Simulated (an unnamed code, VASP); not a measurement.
# Cross-check of Si3N4 between VASP and the unnamed code

Aim: how closely do two programs agree when they are given the same cell, functional and k mesh? The cell is taken from a series of runs on this material, whose earlier steps may have relaxed, scaled, displaced or heated it; both programs get it as it stands.

Program: the unnamed code. Level of theory: plane waves, with VASP 6.6.1 beside it; PBE. Results are calculated unless marked as measured.

## Step 1: Starting point

It takes space group P6_3/m (No. 176, hexagonal). The conventional cell has a = 7.528 Å, b = 7.528 Å, c = 2.906 Å, α = 90.00°, β = 90.00°, γ = 120.00°. Nearest to Si lie 4 N at 1.72 to 1.73 Å. N has 3 Si at 1.72 to 1.73 Å nearest. N has 3 Si at 1.72 Å nearest. Farther neighbours and most contacts between anions are not listed.

As a file:

```cif
data_structure
_symmetry_space_group_name_H-M 'P 1'
_symmetry_Int_Tables_number 1
_cell_length_a 7.5284
_cell_length_b 7.5284
_cell_length_c 2.9063
_cell_angle_alpha 90.000
_cell_angle_beta 90.000
_cell_angle_gamma 120.000
_cell_volume 142.65
loop_
_atom_site_label
_atom_site_type_symbol
_atom_site_fract_x
_atom_site_fract_y
_atom_site_fract_z
_atom_site_occupancy
Si1 Si 0.76623 0.17206 0.25000 1
Si2 Si 0.59416 0.76623 0.75000 1
Si3 Si 0.82794 0.59416 0.25000 1
Si4 Si 0.23377 0.82794 0.75000 1
Si5 Si 0.40584 0.23377 0.25000 1
Si6 Si 0.17206 0.40584 0.75000 1
N7 N 0.02893 0.32936 0.25000 1
N8 N 0.69957 0.02893 0.75000 1
N9 N 0.67064 0.69957 0.25000 1
N10 N 0.97107 0.67064 0.75000 1
N11 N 0.30043 0.97107 0.25000 1
N12 N 0.32936 0.30043 0.75000 1
N13 N 0.66667 0.33333 0.25000 1
N14 N 0.33333 0.66667 0.75000 1
```

## Step 2: unnamed code: G0W0 gap, PBE

The unnamed code runs on its PAW soft_1 files.

Quasiparticle shifts depend on high empty states and on the cores, so they are the hardest test of two PAW sets.

input.yaml reads:

```yaml
crystal:
  lattice:
    - [7.528356, 0.0, 0.0]
    - [-3.764178, 6.5197475447, 0.0]
    - [0.0, 0.0, 2.9063]
  atoms:
    - { symbol: Si, position: [0.7662253582, 0.1720642639, 0.25] }
    - { symbol: Si, position: [0.5941610943, 0.7662253582, 0.75] }
    - { symbol: Si, position: [0.8279357361, 0.5941610943, 0.25] }
    - { symbol: Si, position: [0.2337746418, 0.8279357361, 0.75] }
    - { symbol: Si, position: [0.4058389057, 0.2337746418, 0.25] }
    - { symbol: Si, position: [0.1720642639, 0.4058389057, 0.75] }
    - { symbol: "N", position: [0.0289253982, 0.3293550389, 0.25] }
    - { symbol: "N", position: [0.6995703593, 0.0289253982, 0.75] }
    - { symbol: "N", position: [0.6706449611, 0.6995703593, 0.25] }
    - { symbol: "N", position: [0.9710746018, 0.6706449611, 0.75] }
    - { symbol: "N", position: [0.3004296407, 0.9710746018, 0.25] }
    - { symbol: "N", position: [0.3293550389, 0.3004296407, 0.75] }
    - { symbol: "N", position: [0.6666666667, 0.3333333333, 0.25] }
    - { symbol: "N", position: [0.3333333333, 0.6666666667, 0.75] }
kpoints:
  mp_grid: { grid: [3, 3, 4] }
hamiltonian:
  xc: pbe
  pseudopotentials: { kind: paw, paw: { folder: soft_1 } }
scf:
  occupations: { method: fixed }
gw:
  n_empty_bands: 547
  ecut_chi: 140
  qp_bands: [v4, c4]
  qp_kpoints: band_edges
  screening: { model: contour_deformation }
```

Run with:

```console
> dft run input.yaml --threads 3 --pin off --max-ram 92160MiB --backend cuda --events-out ev --progress --plain --runs-dir out --devices 1 --max-vram 13GiB
```

Numbers of over 12 decimals in the logs are rounded to 6 here.

What it wrote:

```text
GPUs: using 1 of 1 available (devices: 1).
Engine: dft, x86_64-unknown-linux-gnu
Pseudopotentials: kind: paw
Pseudopotential: Si, paw, valence charge 4, recommended cutoff 420 eV (normal), soft_1/Si.paw
Pseudopotential: N, paw, valence charge 5, recommended cutoff 420 eV (normal), soft_1/N.paw
Functional definition: PBE
  parameter kappa = 0.804
  parameter beta = 0.066725
  exchange = pbe_x(kappa = kappa, mu = beta*pi^2/3)
  correlation = pbe_c(beta = beta)
device memory: the entry about to start is reckoned to put 2.1 GiB on a device that reports 48.8 GiB free (of which the cap on the GPU budget leaves the run 13.0 GiB)
GPU FFT provider: cuFFT
GPU libraries: cuBLAS 13.8.2, cuFFT 12.4.0, cuSOLVER 12.3.4
Crystal: 14 atoms, lattice volume = 142.650 Å³
Basis set: ecut = 420 eV, 2805 PW (Γ)
Bands: 46, of which v1, the nominal top of the filled ones, is band 32 counted from 1 (31 counted from 0)
Symmetry: 12 space group operations
Space group: P63/m (ITA 176), of the structure as read, at distance tolerance 5.2e-5 Å
k-points: 9 of 36
Non-local potential: Si, projectors of the file, l = 0: 2, l = 1: 2, l = 2: 1
Non-local potential: N, projectors of the file, l = 0: 2, l = 1: 2, l = 2: 1
PAW form: soft (Blöchl's): semilocal exchange-correlation on the pseudo side does not see the compensation charge
PAW one-centre angular grid: Si, 110 points (default); XC on 64 Gauss nodes
PAW one-centre angular grid: N, 110 points (default); XC on 64 Gauss nodes
Initial density: superposition of atomic densities (chi_scale 0.1, normalization cell, long waves kept (reshape's long-wave potential 0.02 eV rms))
Initial wavefunctions: pseudopotential atomic-orbital guess
GPU buffer pool allocated for 58320 grid points (all kernels)
GPU transforms: local potential and band sums: pruned to the plane-wave sphere, on 50×50×20
Functional: x = pbe(κ = 0.804, μ = 0.219515), c = pbe(β = 0.066725)
SCF iter   1: F=—  HF=-6913.531683 eV  |F-HF|=—  |Δ(HF+E_count)|=         —  Δρ=1.61e-1  dr2=3.83e1  ethr=3.10e-3  ⟨swp⟩=5.0  Hψ=1625  notcnv=0  defer=98
preconditioner: auto → Resta (q_TF=auto, 2.387 Å⁻¹)  ε∞=3.5  [insulator: Δε(μ)=6.247 eV  Ē_g=15.762 eV  n_scr=32 (ndim 8)  ℏωp=24.9 eV  f_vac=0.007  ε∞_Penn≈3.5]
SCF iter   2: F=—  HF=-6901.869879 eV  |F-HF|=—  |Δ(HF+E_count)|=    1.17e1  Δρ=5.05e-2  dr2=2.17e0  ethr=3.10e-3  ⟨swp⟩=3.3  Hψ=1082  notcnv=0  defer=94
SCF iter   3: F=—  HF=-6901.580736 eV  |F-HF|=—  |Δ(HF+E_count)|=   2.89e-1  Δρ=2.52e-2  dr2=5.07e-1  ethr=3.10e-3  ⟨swp⟩=1.0  Hψ=472  notcnv=0  defer=89
SCF iter   4: F=—  HF=-6901.562396 eV  |F-HF|=—  |Δ(HF+E_count)|=   1.83e-2  Δρ=2.27e-3  dr2=8.78e-3  ethr=7.92e-4  ⟨swp⟩=2.2  Hψ=430  notcnv=0  defer=104
SCF iter   5: F=—  HF=-6901.569336 eV  |F-HF|=—  |Δ(HF+E_count)|=   6.94e-3  Δρ=1.55e-3  dr2=3.45e-3  ethr=1.37e-5  ⟨swp⟩=2.9  Hψ=672  notcnv=0  defer=104
SCF iter   6: F=—  HF=-6901.569375 eV  |F-HF|=—  |Δ(HF+E_count)|=   3.85e-5  Δρ=4.03e-4  dr2=2.64e-4  ethr=5.39e-6  ⟨swp⟩=2.1  Hψ=614  notcnv=0  defer=104
SCF iter   7: F=—  HF=-6901.569525 eV  |F-HF|=—  |Δ(HF+E_count)|=   1.50e-4  Δρ=8.06e-5  dr2=1.53e-5  ethr=4.12e-7  ⟨swp⟩=2.0  Hψ=614  notcnv=0  defer=100
SCF iter   8: F=—  HF=-6901.569559 eV  |F-HF|=—  |Δ(HF+E_count)|=   3.43e-5  Δρ=2.12e-5  dr2=7.40e-7  ethr=2.40e-8  ⟨swp⟩=2.0  Hψ=674  notcnv=0  defer=93
SCF iter   9: F=-6901.569561 eV  HF=-6901.569561 eV  |F-HF|=1.83e-8  |Δ(HF+E_count)|=   1.55e-6  Δρ=2.62e-6  dr2=9.47e-9  ethr=1.56e-10  ⟨swp⟩=15.6  Hψ=2453  notcnv=0
SCF 1 converged in 9 iterations: F = -6901.569561 eV  dr2 = 9.47e-9
  greatest PAW one-centre occupation: 0.796 electrons in one spin orbital (limit 2), on the N atom at site 13 (counted from 0), in its partial waves of l = 0
device memory: the entry about to start is reckoned to put 2.7 GiB on a device that reports 48.0 GiB free (of which the cap on the GPU budget leaves the run 13.0 GiB)
NSCF: frozen V_eff on 9 k-points
the band table was solved once the SCF had ended and its energy, with any forces and stress, was formed, with the checks that follow a solve (1766 applications of the Hamiltonian). They found nothing against the state; the energy, forces and stress were not computed again (output.eigenvalues in the input reference)
device memory: the entry about to start is reckoned to put 5.3 GiB on a device that reports 48.0 GiB free (of which the cap on the GPU budget leaves the run 13.0 GiB)
NSCF: frozen V_eff on 9 k-points
G₀W₀ screening: q 1/9
[... further progress lines ...]
device memory: the entry about to start is reckoned to put 0.6 GiB on a device that reports 55.8 GiB free (of which the cap on the GPU budget leaves the run 13.0 GiB)
NSCF: frozen V_eff on 1 k-points
device memory: the entry about to start is reckoned to put 0.6 GiB on a device that reports 55.7 GiB free (of which the cap on the GPU budget leaves the run 13.0 GiB)
NSCF: frozen V_eff on 1 k-points
SCF converged after 9 iterations
Free energy (F): -6901.569561 eV
[...]
E_band       = 76.647683
  E_kinetic    = 1343.477095
  E_local      = -2009.502574  (includes V_loc(G=0)·N_el)
  E_nonlocal   = 407.310746
  E_hartree    = 712.655635
  E_xc         = -830.943855
  E_vxc        = -911.531461  (∫ρ·V_xc dr)
  E_paw        = -4099.892146  (= ΣΔE_a)
  E_vpaw       = -178.424952  (= ΣTr[D̂ρ^β])
  E_aug_tail   = 0.007337  (compensation charges beyond the density's cutoff)
  E_ewald      = -2424.681799
  E_smearing   = -0.000000  (= −TS)
  E_closure    = -0.000000  (closes the sum)
  Σ components = -6901.569561   (vs F -6901.569561, Δ=0.00e0)
--- Band table (eV; the first three rows and the last of 9) ---
  k-point 0: bands = [... 28 lower, 7.2468, 8.0058, 8.1754, 8.2902, 12.7917, 13.3569, 13.4539, 13.4539, ... 10 higher]
  k-point 1: bands = [... 28 lower, 6.9431, 7.2093, 7.2093, 8.4733, 14.4107, 14.4107, 15.1454, 15.3935, ... 10 higher]
  k-point 2: bands = [... 28 lower, 6.8885, 6.8885, 7.1506, 7.1506, 13.3866, 13.3866, 13.3866, 13.3866, ... 10 higher]
  k-point 8: bands = [... 28 lower, 7.1207, 7.1207, 7.3981, 7.3981, 13.7783, 13.7783, 14.4960, 14.4960, ... 10 higher]
--- G₀W₀: contour deformation, 6 samples at zero and on the imaginary axis and 1 off it, 36 q-points, 547 empty bands' worth ---
  eigenvalues of the whole cell's RPA ε∞ on this k-mesh (on a slab, of 1 + 4πα/V) = 3.9689, 3.9689, 4.2463; static W/v taken at q = 0 is 0.241886
  bands read: the sum over 579 bands ends inside a degenerate multiplet in 4 slots, whose members it reads at an even weight; the widest, k=2: bands 577 to 580 (counted from 1) at 3/4 each
  gw.qp_kpoints: band_edges: 8 of 9 stored k-points solved, in 1 pass; an edge of the gap read off the rows below is read off those points alone
    valence top: of the k-points left out ik 7 came nearest to being solved in a further pass, in band 32 (counted from 1, as in the quasiparticle table): it holds the edge there only if its correction is more favourable than any solved in that band by at least 0.799 eV; those differ by 0.180 eV
    conduction bottom: of the k-points left out ik 7 came nearest to being solved in a further pass, in band 35 (counted from 1, as in the quasiparticle table): it holds the edge there only if its correction is more favourable than any solved in that band by at least 1.290 eV; those differ by 0.444 eV
    ik  band        ε_KS         Σx   Σc(E_QP)       V_xc       Z   E_QP_lin       E_QP  E_QP is
     0    29      7.2468   -21.6551     3.1675   -17.4765  0.7950     6.2273     6.2357  root
     0    30      8.0058   -21.6736     3.2831   -17.4039  0.7913     7.0113     7.0194  root
     0    31      8.1754   -21.8296     3.1349   -17.7611  0.7919     7.2349     7.2418  root
     0    32      8.2902   -21.9238     3.2692   -17.7011  0.7919     7.3294     7.3368  root
     0    33     12.7917    -7.2052    -4.5027   -12.5272  0.8348    13.6152    13.6109  root
     0    34     13.3569    -7.9645    -4.1813   -12.7747  0.8326    13.9882    13.9857  root
     0    35     13.4539    -8.2136    -4.5506   -13.6759  0.8273    14.3713    14.3657  root
     0    36     13.4539    -8.2136    -4.5506   -13.6759  0.8273    14.3713    14.3657  root
     1    29      6.9431   -21.3276     3.3498   -16.9000  0.7905     5.8547     5.8653  root
     1    30      7.2093   -21.5942     3.2319   -17.3348  0.7931     6.1729     6.1819  root
     1    31      7.2093   -21.5942     3.2319   -17.3348  0.7931     6.1729     6.1819  root
     1    32      8.4733   -21.9302     3.1130   -17.9104  0.7934     7.5602     7.5665  root
     1    33     14.4107    -7.5538    -4.6489   -13.0469  0.8276    15.2599    15.2549  root
     1    34     14.4107    -7.5538    -4.6489   -13.0469  0.8276    15.2599    15.2549  root
     1    35     15.1454    -5.9024    -4.1545   -10.5249  0.8359    15.6149    15.6134  root
     1    36     15.3935    -7.9796    -4.7315   -13.6609  0.8189    16.3505    16.3434  root
     2    29      6.8885   -21.0777     3.3751   -16.6100  0.7882     5.7846     5.7958  root
     2    30      6.8885   -21.0777     3.3751   -16.6100  0.7882     5.7846     5.7958  root
     2    31      7.1506   -20.8175     3.2601   -16.4710  0.7914     6.0536     6.0642  root
     2    32      7.1506   -20.8175     3.2601   -16.4710  0.7914     6.0536     6.0642  root
     2    33     13.3866    -7.1376    -4.3620   -12.2141  0.8349    14.1043    14.1012  root
     2    34     13.3866    -7.1376    -4.3620   -12.2141  0.8349    14.1043    14.1012  root
     2    35     13.3866    -7.1376    -4.3620   -12.2141  0.8349    14.1043    14.1012  root
     2    36     13.3866    -7.1376    -4.3620   -12.2141  0.8349    14.1043    14.1012  root
[...]
8    29      7.1207   -21.2543     3.2959   -16.8906  0.7914     6.0429     6.0530  root
     8    30      7.1207   -21.2543     3.2959   -16.8906  0.7914     6.0429     6.0530  root
     8    31      7.3981   -21.2746     3.2540   -16.9842  0.7909     6.3524     6.3617  root
     8    32      7.3981   -21.2746     3.2540   -16.9842  0.7909     6.3524     6.3617  root
     8    33     13.7783    -7.8845    -4.5192   -13.2338  0.8297    14.6129    14.6084  root
     8    34     13.7783    -7.8845    -4.5192   -13.2338  0.8297    14.6129    14.6084  root
     8    35     14.4960    -6.7145    -4.4298   -11.8480  0.8328    15.2030    15.1997  root
     8    36     14.4960    -6.7145    -4.4298   -11.8480  0.8328    15.2030    15.1997  root
```

The job ended after 23 s (1 × NVIDIA H100 80GB HBM3 (shared by up to 6 runs) with 3 threads of AMD EPYC 7R13 (Zen 3), shared host; peak memory 1.7 GiB).

(Continued in part 2 of 2.)

[Lines on the potential files, build, host, timing and source positions are cut from VASP's logs without a mark.]

[Logs are printed without paths, hosts, clocks, repeated set-up lines and the standing remarks that a program may print on its own settings, such as how far it seeks lower states.]

[Hosts, paths, dates, database ids (printed as entryN), source tags and the programs' standing remarks are cut or masked in the printed files.]

[VASP runs that did not converge can be left out without a line of their own.]
